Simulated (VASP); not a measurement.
# Lattice of Ba2CaMoO6 across functionals and dispersion corrections, part 3 of 3

Which functional gives the lattice of Ba2CaMoO6 as experiment finds it, and is a dearer one worth its cost? The start is a cell from a database of measured crystal structures.

VASP 6.6.1, plane waves and PAW; the level of theory is named at each step.

So far. Step 3 (Relaxation with PBEsol): It ends at 14.62 Å³/atom, -0.6 % from the start, with -0.01 GPa left. The conventional cell has a = 8.363 Å. Step 4 (Relaxation with r2SCAN): It ends at 14.93 Å³/atom, +1.5 % from the start, with 0.03 GPa left. The conventional cell has a = 8.421 Å.

## Step 5: Relaxation with r2SCAN + rVV10

This step: r2SCAN with rVV10; plane waves and PAW (Ba_sv, Ca_sv, Mo_sv, O) (VASP 6.6.1).

LUSE_VDW switches on a nonlocal correlation term for dispersion.

INCAR reads:

```
SYSTEM = Ba2CaMoO6
PREC = Accurate
ENCUT = 560
EDIFF = 1E-06
NELM = 100
ISMEAR = -1
SIGMA = 0.05
LREAL = .FALSE.
ALGO = Normal
METAGGA = R2SCAN
LUSE_VDW = .TRUE.
IVDW_NL = 2
BPARAM = 11.95
CPARAM = 0.0093
LASPH = .TRUE.
NBANDS = 50
LORBIT = 11
LWAVE = .FALSE.
LCHARG = .FALSE.
KPAR = 8
IBRION = 2
NSW = 60
ISIF = 3
EDIFFG = -0.01
```

POSCAR reads:

```
Ba2CaMoO6
1.0
    0.0000000000      4.1900565000      4.1900565000
    4.1900565000      0.0000000000      4.1900565000
    4.1900565000      4.1900565000      0.0000000000
Ba Ca Mo O
2 1 1 6
Direct
    0.2500000000      0.2500000000      0.2500000000
    0.7500000000      0.7500000000      0.7500000000
    0.0000000000      0.0000000000      0.0000000000
    0.5000000000      0.5000000000      0.5000000000
    0.7281400000      0.2718600000      0.2718600000
    0.2718600000      0.7281400000      0.2718600000
    0.2718600000      0.7281400000      0.7281400000
    0.7281400000      0.2718600000      0.7281400000
    0.2718600000      0.2718600000      0.7281400000
    0.7281400000      0.7281400000      0.2718600000
```

KPOINTS reads:

```
Automatic mesh
0
Gamma
4 4 4
0 0 0
```

The projector-augmented-wave data sets are Ba_sv, Ca_sv, Mo_sv and O (PBE family, release 64).

Launch:

```bash
$ mpirun -np 8 vasp_std
```

Log:

```text
[banner, memory and clock lines left out]
running    8 mpi-ranks, on    1 nodes
[...]
[... a notice as in an earlier step ...]

|                                                                             |
|               ----> ADVICE to this user running VASP <----                  |
|                                                                             |
|     You have switched on vdW-DFT.                                           |
|     This routine was written and supplied by Jiri Klimes. We recommend      |
|     that you carefully read and cite the following publications:            |
|       J. Klimes, D.R. Bowler, A. Michelides                                 |
|          J. Phys.: Cond Matt. 22 022201 (2010)                              |
|       J. Klimes, D.R. Bowler, A. Michelides                                 |
|          Phys. Rev. B. 83, 195131 (2011)                                    |
|     and references therein.                                                 |
[...]
Total rVV10 correction in eV:      1.9082883    80.8734086
Total rVV10 correction in eV:      1.9082883    80.8734086
Total rVV10 correction in eV:      1.9082883    80.8734086
Total rVV10 correction in eV:      1.9082883    80.8734086
Total rVV10 correction in eV:      1.9082860    80.8734086
Total rVV10 correction in eV:      1.9082860    80.8734086
Total rVV10 correction in eV:      1.9082860    80.8734086
Total rVV10 correction in eV:      1.9082860    80.8734086
Total rVV10 correction in eV:      1.9082860    80.8734086
Total rVV10 correction in eV:      1.9082860    80.8734086
Total rVV10 correction in eV:      1.9082860    80.8734086
Total rVV10 correction in eV:      1.9082860    80.8734086
   1 F= -.14929740E+03 E0= -.14929740E+03  d E =-.149297E+03
[... from here on, the cycles between the ionic steps are left out ...]
   2 F= -.14927947E+03 E0= -.14927947E+03  d E =0.179220E-01
   3 F= -.14930613E+03 E0= -.14930613E+03  d E =-.873460E-02
   4 F= -.14930613E+03 E0= -.14930613E+03  d E =-.873208E-02
   5 F= -.14930625E+03 E0= -.14930625E+03  d E =-.121694E-03
 trial-energy change:   -0.000122  1 .order   -0.000117   -0.000233   -0.000000
 step:   0.8716(harm=  0.8717)  dis= 0.00088  next Energy=  -149.306249 (dE=-0.122E-03)
 reached required accuracy - stopping structural energy minimisation
```

Wall time 9.1 min (8 MPI ranks of Intel Xeon 6975P-C (Granite Rapids), shared host); peak memory 6.5 GiB.

OUTCAR, selected parts (step 5):

```text
  Total        0.0206413      0.0206413      0.0206413      0.0000000     -0.0000000      0.0000000
  in kB        0.2237195      0.2237195      0.2237195      0.0000000     -0.0000000      0.0000000
  external PRESSURE =       0.2237195 kB  Pullay stress =       0.0000000 kB

 POSITION                                       TOTAL-FORCE (eV/Angst)
 -----------------------------------------------------------------------------------
      2.09833      2.09833      2.09833        -0.000000      0.000000     -0.000000
      6.29500      6.29500      6.29500        -0.000000     -0.000000     -0.000000
      0.00000      0.00000      0.00000         0.000000     -0.000000     -0.000000
      4.19667      4.19667      4.19667         0.000000     -0.000000     -0.000000
      2.27548      4.19667      4.19667        -0.004858     -0.000000     -0.000000
      4.19667      2.27548      4.19667         0.000000     -0.004858     -0.000000
      6.11786      4.19667      4.19667         0.004858     -0.000000     -0.000000
      4.19667      6.11786      4.19667         0.000000      0.004858     -0.000000
      4.19667      4.19667      2.27548         0.000000     -0.000000     -0.004858
      4.19667      4.19667      6.11786         0.000000     -0.000000      0.004858
 -----------------------------------------------------------------------------------
    total drift:                               -0.000000     -0.000000      0.000000

  FREE ENERGIE OF THE ION-ELECTRON SYSTEM (eV)
  ---------------------------------------------------
  free  energy   TOTEN  =      -149.3062494249 eV

  energy  without entropy=     -149.3062494248  energy(sigma->0) =     -149.30624942

[... 2 parts as in an earlier step ...]

[... 2 further parts left out ...]
[key lines of the parts left out:]
E-fermi :   3.9029
```

The steps of the relaxation:

| step | energy less that of the first step (eV) | largest force (eV/Å) | pressure (GPa) | volume (Å³) |
| --- | --- | --- | --- | --- |
| 1 | 0.0000 | 0.3171 | 1.27 | 147.13 |
| 2 | 0.0179 | 0.4763 | -2.43 | 149.63 |
| 3 | -0.0087 | 0.0184 | -0.12 | 148.02 |
| 4 | -0.0087 | 0.0241 | -0.09 | 148.01 |
| 5 | -0.0089 | 0.0049 | 0.02 | 147.82 |

| conventional cell, symmetrised | before | after | change |
| --- | --- | --- | --- |
| a (Å) | 8.380 | 8.393 | +0.2 % |
| b (Å) | 8.380 | 8.393 | +0.2 % |
| c (Å) | 8.380 | 8.393 | +0.2 % |
| volume (Å³/atom) | 14.71 | 14.78 | +0.5 % |

The relaxed structure:

```xyz
10
Lattice="0.0000 4.1967 4.1967 4.1967 0.0000 4.1967 4.1967 4.1967 0.0000" Properties=species:S:1:pos:R:3 pbc="T T T"
Ba    2.0983    2.0983    2.0983
Ba    6.2950    6.2950    6.2950
Ca    0.0000    0.0000    0.0000
Mo    4.1967    4.1967    4.1967
O     2.2755    4.1967    4.1967
O     4.1967    2.2755    4.1967
O     6.1179    4.1967    4.1967
O     4.1967    6.1179    4.1967
O     4.1967    4.1967    2.2755
O     4.1967    4.1967    6.1179
```

It ends at 14.78 Å³/atom, +0.5 % from the start, with 0.02 GPa left. The conventional cell has a = 8.393 Å. Against plain r2SCAN, the dispersion term moves a by -0.3 %.

## Step 6: Relaxation with BLYP + D3(BJ)

This step: BLYP with D3(BJ); plane waves and PAW (Ba_sv, Ca_sv, Mo_sv, O) (VASP 6.6.1).

BLYP comes from molecular chemistry and underbinds dense solids. A dispersion term adds the long-range attraction that semilocal functionals lack. D3 with Becke-Johnson damping keeps a finite attraction at short range.

INCAR reads:

```
SYSTEM = Ba2CaMoO6
PREC = Accurate
ENCUT = 560
EDIFF = 1E-06
NELM = 100
ISMEAR = -1
SIGMA = 0.05
LREAL = .FALSE.
ALGO = Normal
GGA = B5
ALDAX = 1
AGGAX = 1
AGGAC = 1
ALDAC = 0
IVDW = 12
VDW_S6 = 1
VDW_S8 = 2.6996
VDW_A1 = 0.4298
VDW_A2 = 4.2359
NBANDS = 50
LASPH = .TRUE.
LORBIT = 11
LWAVE = .FALSE.
LCHARG = .FALSE.
KPAR = 8
IBRION = 2
NSW = 60
ISIF = 3
EDIFFG = -0.01
```

POSCAR is that of step 5.

KPOINTS is that of step 5.

Launch:

```bash
$ mpirun -np 8 vasp_std
```

Log:

```text
[banner, memory and clock lines left out]
running    8 mpi-ranks, on    1 nodes
[...]
[... a notice as in an earlier step ...]

 [... a notice as in an earlier step ...]

 LDA part: xc-table for (Slater(with rela. corr.)+VWN5), standard interpolation
 POSCAR, INCAR and KPOINTS ok, starting setup
[...]
entering main loop
       N       E                     dE             d eps       ncg     rms          rms(c)
DAV:   1     0.774033321847E+03    0.77403E+03   -0.45519E+04   800   0.166E+03
DAV:   2    -0.325581700731E+02   -0.80659E+03   -0.77938E+03  1010   0.412E+02
DAV:   3    -0.869919574542E+02   -0.54434E+02   -0.54082E+02   998   0.114E+02
DAV:   4    -0.890534645777E+02   -0.20615E+01   -0.20589E+01  1304   0.182E+01
[...]
DAV:  13    -0.696727194080E+02   -0.64607E-05   -0.11849E-04   952   0.687E-02    0.626E-03
DAV:  14    -0.696727198988E+02   -0.49079E-06   -0.15170E-05  1000   0.194E-02    0.670E-03
DAV:  15    -0.696727194056E+02    0.49318E-06   -0.78445E-07   632   0.471E-03
   1 F= -.75042086E+02 E0= -.75042086E+02  d E =-.750421E+02
[... from here on, the cycles between the ionic steps are left out ...]
   2 F= -.74932669E+02 E0= -.74932669E+02  d E =0.109417E+00
   3 F= -.75116408E+02 E0= -.75116408E+02  d E =-.743218E-01
   4 F= -.75116425E+02 E0= -.75116425E+02  d E =-.743388E-01
   5 F= -.75116484E+02 E0= -.75116484E+02  d E =-.590614E-04
 trial-energy change:   -0.000059  1 .order   -0.000040   -0.000088    0.000007
 step:   0.8441(harm=  0.8099)  dis= 0.00055  next Energy=   -75.116484 (dE=-0.592E-04)
 reached required accuracy - stopping structural energy minimisation
```

Wall time 1.8 min (8 MPI ranks); peak memory 3.4 GiB.

Parts of OUTCAR (step 6):

```text
 Edisp (eV)   -5.26256

 Edisp (eV)   -5.25883

  Total      -0.00412    -0.00412    -0.00412    -0.00000    -0.00000     0.00000
  in kB      -0.04396    -0.04396    -0.04396    -0.00000    -0.00000     0.00000
  external pressure =       -0.04 kB  Pullay stress =        0.00 kB

 POSITION                                       TOTAL-FORCE (eV/Angst)
 -----------------------------------------------------------------------------------
      2.10994      2.10994      2.10994         0.000000     -0.000000      0.000000
      6.32983      6.32983      6.32983        -0.000000     -0.000000     -0.000000
      4.21988      4.21988      8.43977         0.000000     -0.000000     -0.000000
      4.21988      4.21988      4.21988         0.000000     -0.000000      0.000000
      2.28011      4.21988      4.21988        -0.001156     -0.000000      0.000000
      4.21988      2.28011      4.21988         0.000000     -0.001156      0.000000
      6.15966      4.21988      4.21988         0.001156     -0.000000     -0.000000
      4.21988      6.15966      4.21988         0.000000      0.001156     -0.000000
      4.21988      4.21988      2.28011         0.000000     -0.000000     -0.001156
      4.21988      4.21988      6.15966         0.000000     -0.000000      0.001156
 -----------------------------------------------------------------------------------
    total drift:                               -0.000000     -0.000000      0.000000

  FREE ENERGIE OF THE ION-ELECTRON SYSTEM (eV)
  ---------------------------------------------------
  free  energy   TOTEN  =       -75.1164839319 eV

  energy  without entropy=      -75.1164839316  energy(sigma->0) =      -75.11648393

[... 2 parts as in an earlier step ...]

[... 2 further parts left out ...]
[key lines of the parts left out:]
E-fermi :   4.1945
```

It ends at 15.03 Å³/atom, +2.2 % from the start, with 0.00 GPa left. The conventional cell has a = 8.440 Å.

## Step 7: Relaxation with optB88-vdW

This step: optB88-vdW; plane waves and PAW (Ba_sv, Ca_sv, Mo_sv, O) (VASP 6.6.1).

optB88-vdW pairs nonlocal correlation with a B88-type exchange refitted to the binding of molecular dimers.

INCAR reads:

```
SYSTEM = Ba2CaMoO6
PREC = Accurate
ENCUT = 560
EDIFF = 1E-06
NELM = 100
ISMEAR = -1
SIGMA = 0.05
LREAL = .FALSE.
ALGO = Normal
GGA = BO
AGGAC = 0
LUSE_VDW = .TRUE.
PARAM1 = 0.1833333333
PARAM2 = 0.22
LASPH = .TRUE.
NBANDS = 50
LORBIT = 11
LWAVE = .FALSE.
LCHARG = .FALSE.
KPAR = 8
IBRION = 2
NSW = 60
ISIF = 3
EDIFFG = -0.01
```

POSCAR is that of step 6.

KPOINTS is that of step 6.

Launch:

```bash
$ mpirun -np 8 vasp_std
```

Log:

```text
[banner, memory and clock lines left out]
running    8 mpi-ranks, on    1 nodes
[...]
[... a notice as in an earlier step ...]

 [... a notice as in an earlier step ...]

 [... a notice as in an earlier step ...]

 LDA part: xc-table for (Slater+PW92), standard interpolation
 POSCAR, INCAR and KPOINTS ok, starting setup
[...]
entering main loop
       N       E                     dE             d eps       ncg     rms          rms(c)
DAV:   1     0.786235177852E+03    0.78624E+03   -0.45467E+04   800   0.166E+03
DAV:   2    -0.172923799067E+02   -0.80353E+03   -0.77643E+03  1010   0.411E+02
DAV:   3    -0.716292317134E+02   -0.54337E+02   -0.53979E+02  1006   0.114E+02
DAV:   4    -0.736976740076E+02   -0.20684E+01   -0.20658E+01  1304   0.183E+01
[...]
DAV:  13    -0.554676985235E+02   -0.27249E-04   -0.12189E-04   952   0.712E-02    0.905E-03
DAV:  14    -0.554676992544E+02   -0.73089E-06   -0.15134E-05   976   0.195E-02    0.729E-03
DAV:  15    -0.554676987496E+02    0.50475E-06   -0.13867E-06   672   0.686E-03
   1 F= -.55467699E+02 E0= -.55467699E+02  d E =-.554677E+02
[... from here on, the cycles between the ionic steps are left out ...]
   2 F= -.55386521E+02 E0= -.55386521E+02  d E =0.811777E-01
   3 F= -.55519238E+02 E0= -.55519238E+02  d E =-.515390E-01
   4 F= -.55519243E+02 E0= -.55519243E+02  d E =-.515447E-01
   5 F= -.55519362E+02 E0= -.55519362E+02  d E =-.118614E-03
 trial-energy change:   -0.000119  1 .order   -0.000116   -0.000221   -0.000010
 step:   0.9136(harm=  0.9136)  dis= 0.00097  next Energy=   -55.519359 (dE=-0.116E-03)
 reached required accuracy - stopping structural energy minimisation
```

Run time: 8.7 min. Hardware: 8 MPI ranks; peak memory 7.3 GiB.

OUTCAR, selected parts (step 7):

```text
  Total        0.0208903      0.0208903      0.0208903      0.0000000      0.0000000      0.0000000
  in kB        0.2232349      0.2232349      0.2232349      0.0000000      0.0000000      0.0000000
  external PRESSURE =       0.2232349 kB  Pullay stress =       0.0000000 kB

 POSITION                                       TOTAL-FORCE (eV/Angst)
 -----------------------------------------------------------------------------------
      2.10826      2.10826      2.10826         0.000000      0.000000     -0.000000
      6.32479      6.32479      6.32479        -0.000000     -0.000000     -0.000000
      4.21653     -0.00000      4.21653         0.000000     -0.000000     -0.000000
      4.21653      4.21653      4.21653         0.000000     -0.000000     -0.000000
      2.28188      4.21653      4.21653        -0.002460     -0.000000     -0.000000
      4.21653      2.28188      4.21653         0.000000     -0.002460     -0.000000
      6.15117      4.21653      4.21653         0.002460     -0.000000     -0.000000
      4.21653      6.15117      4.21653         0.000000      0.002460     -0.000000
      4.21653      4.21653      2.28188         0.000000     -0.000000     -0.002460
      4.21653      4.21653      6.15117         0.000000     -0.000000      0.002460
 -----------------------------------------------------------------------------------
    total drift:                                0.000000      0.000000     -0.000000

  FREE ENERGIE OF THE ION-ELECTRON SYSTEM (eV)
  ---------------------------------------------------
  free  energy   TOTEN  =       -55.5193620807 eV

  energy  without entropy=      -55.5193620804  energy(sigma->0) =      -55.51936208

[... 2 parts as in an earlier step ...]

[... 2 further parts left out ...]
[key lines of the parts left out:]
E-fermi :   3.6464
```

It ends at 14.99 Å³/atom, +1.9 % from the start, with 0.02 GPa left. The conventional cell has a = 8.433 Å.

## Step 8: Relaxation with PBEsol + D3(BJ)

This step: PBEsol with D3(BJ); plane waves and PAW (Ba_sv, Ca_sv, Mo_sv, O) (VASP 6.6.1).

INCAR, as its differences from that of step 7:

```diff
@@ -9,9 +9,6 @@
 ALGO = Normal
-GGA = BO
-AGGAC = 0
-LUSE_VDW = .TRUE.
-PARAM1 = 0.1833333333
-PARAM2 = 0.22
+GGA = PS
+IVDW = 12
+NBANDS = 50
 LASPH = .TRUE.
-NBANDS = 50
 LORBIT = 11
```

POSCAR is that of step 7.

KPOINTS is that of step 7.

Launch:

```bash
$ mpirun -np 8 vasp_std
```

Log:

```text
[... set-up lines as in an earlier step ...]
 entering main loop
       N       E                     dE             d eps       ncg     rms          rms(c)
[... 15 cycles as in an earlier step ...]
   1 F= -.79293689E+02 E0= -.79293689E+02  d E =-.792937E+02
[...]
2 F= -.79342132E+02 E0= -.79342132E+02  d E =-.484425E-01
[...]
3 F= -.79344264E+02 E0= -.79344264E+02  d E =-.505749E-01
[...]
4 F= -.79341520E+02 E0= -.79341520E+02  d E =0.274366E-02
[...]
5 F= -.79346758E+02 E0= -.79346758E+02  d E =-.249355E-02
[...]
reached required accuracy - stopping structural energy minimisation
```

Run time: 41 s. Hardware: 8 MPI ranks; peak memory 3.4 GiB.

OUTCAR, selected parts (step 8):

```text
 Edisp (eV)   -2.37208

 Edisp (eV)   -2.37709

  Total       0.00819     0.00819     0.00819    -0.00000     0.00000     0.00000
  in kB       0.09175     0.09175     0.09175    -0.00000     0.00000     0.00000
  external pressure =        0.09 kB  Pullay stress =        0.00 kB

 POSITION                                       TOTAL-FORCE (eV/Angst)
 -----------------------------------------------------------------------------------
      2.07561      2.07561      2.07561         0.000000      0.000000     -0.000000
      6.22683      6.22683      6.22683         0.000000      0.000000     -0.000000
      0.00000      0.00000      0.00000         0.000000      0.000000     -0.000000
      4.15122      4.15122      4.15122         0.000000      0.000000     -0.000000
      2.23935      4.15122      4.15122         0.000674      0.000000     -0.000000
      4.15122      2.23935      4.15122         0.000000      0.000674     -0.000000
      6.06309      4.15122      4.15122        -0.000674      0.000000     -0.000000
      4.15122      6.06309      4.15122         0.000000     -0.000674     -0.000000
      4.15122      4.15122      2.23935         0.000000      0.000000      0.000674
      4.15122      4.15122      6.06309         0.000000      0.000000     -0.000674
 -----------------------------------------------------------------------------------
    total drift:                               -0.000000     -0.000000     -0.000000

  FREE ENERGIE OF THE ION-ELECTRON SYSTEM (eV)
  ---------------------------------------------------
  free  energy   TOTEN  =       -79.3467575230 eV

  energy  without entropy=      -79.3467575227  energy(sigma->0) =      -79.34675752

[... 2 parts as in an earlier step ...]

[... 2 further parts left out ...]
[key lines of the parts left out:]
E-fermi :   4.0257
```

It ends at 14.31 Å³/atom, -2.8 % from the start, with 0.01 GPa left. The conventional cell has a = 8.302 Å. Against plain PBEsol, the dispersion term moves a by -0.7 %.

## Step 9: The cells as a table

This step: relaxed cells at several levels; plane waves and PAW (VASP 6.6.1).

Derived from the runs above.

Lengths are those of the conventional cell; cost is the wall time of each run, as given at its step, times its ranks, without the set-up around it. Results by level, by row:

| level | volume (Å³/atom) | change from the start (%) | a (Å) | cost (core minutes) |
| --- | --- | --- | --- | --- |
| LDA | 14.22 | -3.4 | 8.285 | 4.67 |
| PBEsol | 14.62 | -0.6 | 8.363 | 6 |
| r2SCAN | 14.93 | 1.5 | 8.421 | 16.4 |
| r2SCAN + rVV10 | 14.78 | 0.5 | 8.393 | 72.9 |
| BLYP + D3(BJ) | 15.03 | 2.2 | 8.44 | 14.7 |
| optB88-vdW | 14.99 | 1.9 | 8.433 | 69.7 |
| PBEsol + D3(BJ) | 14.31 | -2.8 | 8.302 | 5.47 |

## Step 10: Summary of results

* volume, LDA: 14.22 Å³/atom
* volume, PBEsol: 14.62 Å³/atom
* volume, r2SCAN: 14.93 Å³/atom
* volume, r2SCAN + rVV10: 14.78 Å³/atom
* volume, BLYP + D3(BJ): 15.03 Å³/atom
* volume, optB88-vdW: 14.99 Å³/atom
* volume, PBEsol + D3(BJ): 14.31 Å³/atom

For Ba2CaMoO6 the levels give volumes between 14.22 Å³/atom (LDA) and 15.03 Å³/atom (BLYP + D3(BJ)), a spread of 5.7 %, while the cost of the finished runs spans a factor of 16. Within 1 % of experiment on every length: PBEsol, r2SCAN, r2SCAN + rVV10, BLYP + D3(BJ), optB88-vdW and PBEsol + D3(BJ). The nearest, PBEsol, is among the cheap ones. Thermal and zero-point expansion, often some tenths of a per cent in length, bear on this order: with the measured lengths lowered by an assumed 0.4 % the nearest is still PBEsol. The costs hold the number of ionic steps as well as the price of the functional. Adding rVV10 to r2SCAN changes the volume by -1.0 % (a by -0.3 %). Adding D3(BJ) to PBEsol changes the volume by -2.2 % (a by -0.7 %). Within 0.02 Å all end in space group Fm-3m; the runs can't lower the symmetry of the start. Each is a single relaxation on the plane waves of the start cell, so larger changes of volume carry a basis-set error that was not tested here.

Comparison with the measured values:

| quantity | measured | LDA | PBEsol | r2SCAN | r2SCAN + rVV10 | BLYP + D3(BJ) | optB88-vdW | PBEsol + D3(BJ) |
| --- | --- | --- | --- | --- | --- | --- | --- | --- |
| lattice constant a (Å) | 8.37823 | 8.285 (-1.1 %) | 8.363 (-0.2 %) | 8.421 (+0.5 %) | 8.393 (+0.2 %) | 8.440 (+0.7 %) | 8.433 (+0.7 %) | 8.302 (-0.9 %) |

Measured values from arxiv:2011.00103 (2020).

Verdict: For the lattice constant a, of the levels listed nearest comes PBEsol (-0.2 %, good agreement) and farthest LDA (-1.1 %, fair agreement). The grades are ours: good and fair within 0.7 and 1.5 % for the lattice constant a. For lattice constants the calculation has a static lattice, without zero-point motion or thermal expansion (measured at up to 300 K).

[Lines on the potential files, build, host, timing and source positions are cut from VASP's logs without a mark.]

[Logs are printed without paths, hosts, clocks, repeated set-up lines and the standing remarks that a program may print on its own settings, such as how far it seeks lower states.]

[Hosts, paths, dates, database ids (printed as entryN), source tags and the programs' standing remarks are cut or masked in the printed files.]

[A measured line is paired with the nearest computed mode of its activity, which favours agreement.]

[In band tables of VASP the shares of atoms and orbitals are scaled to a sum of 1 inside the atoms' spheres.]
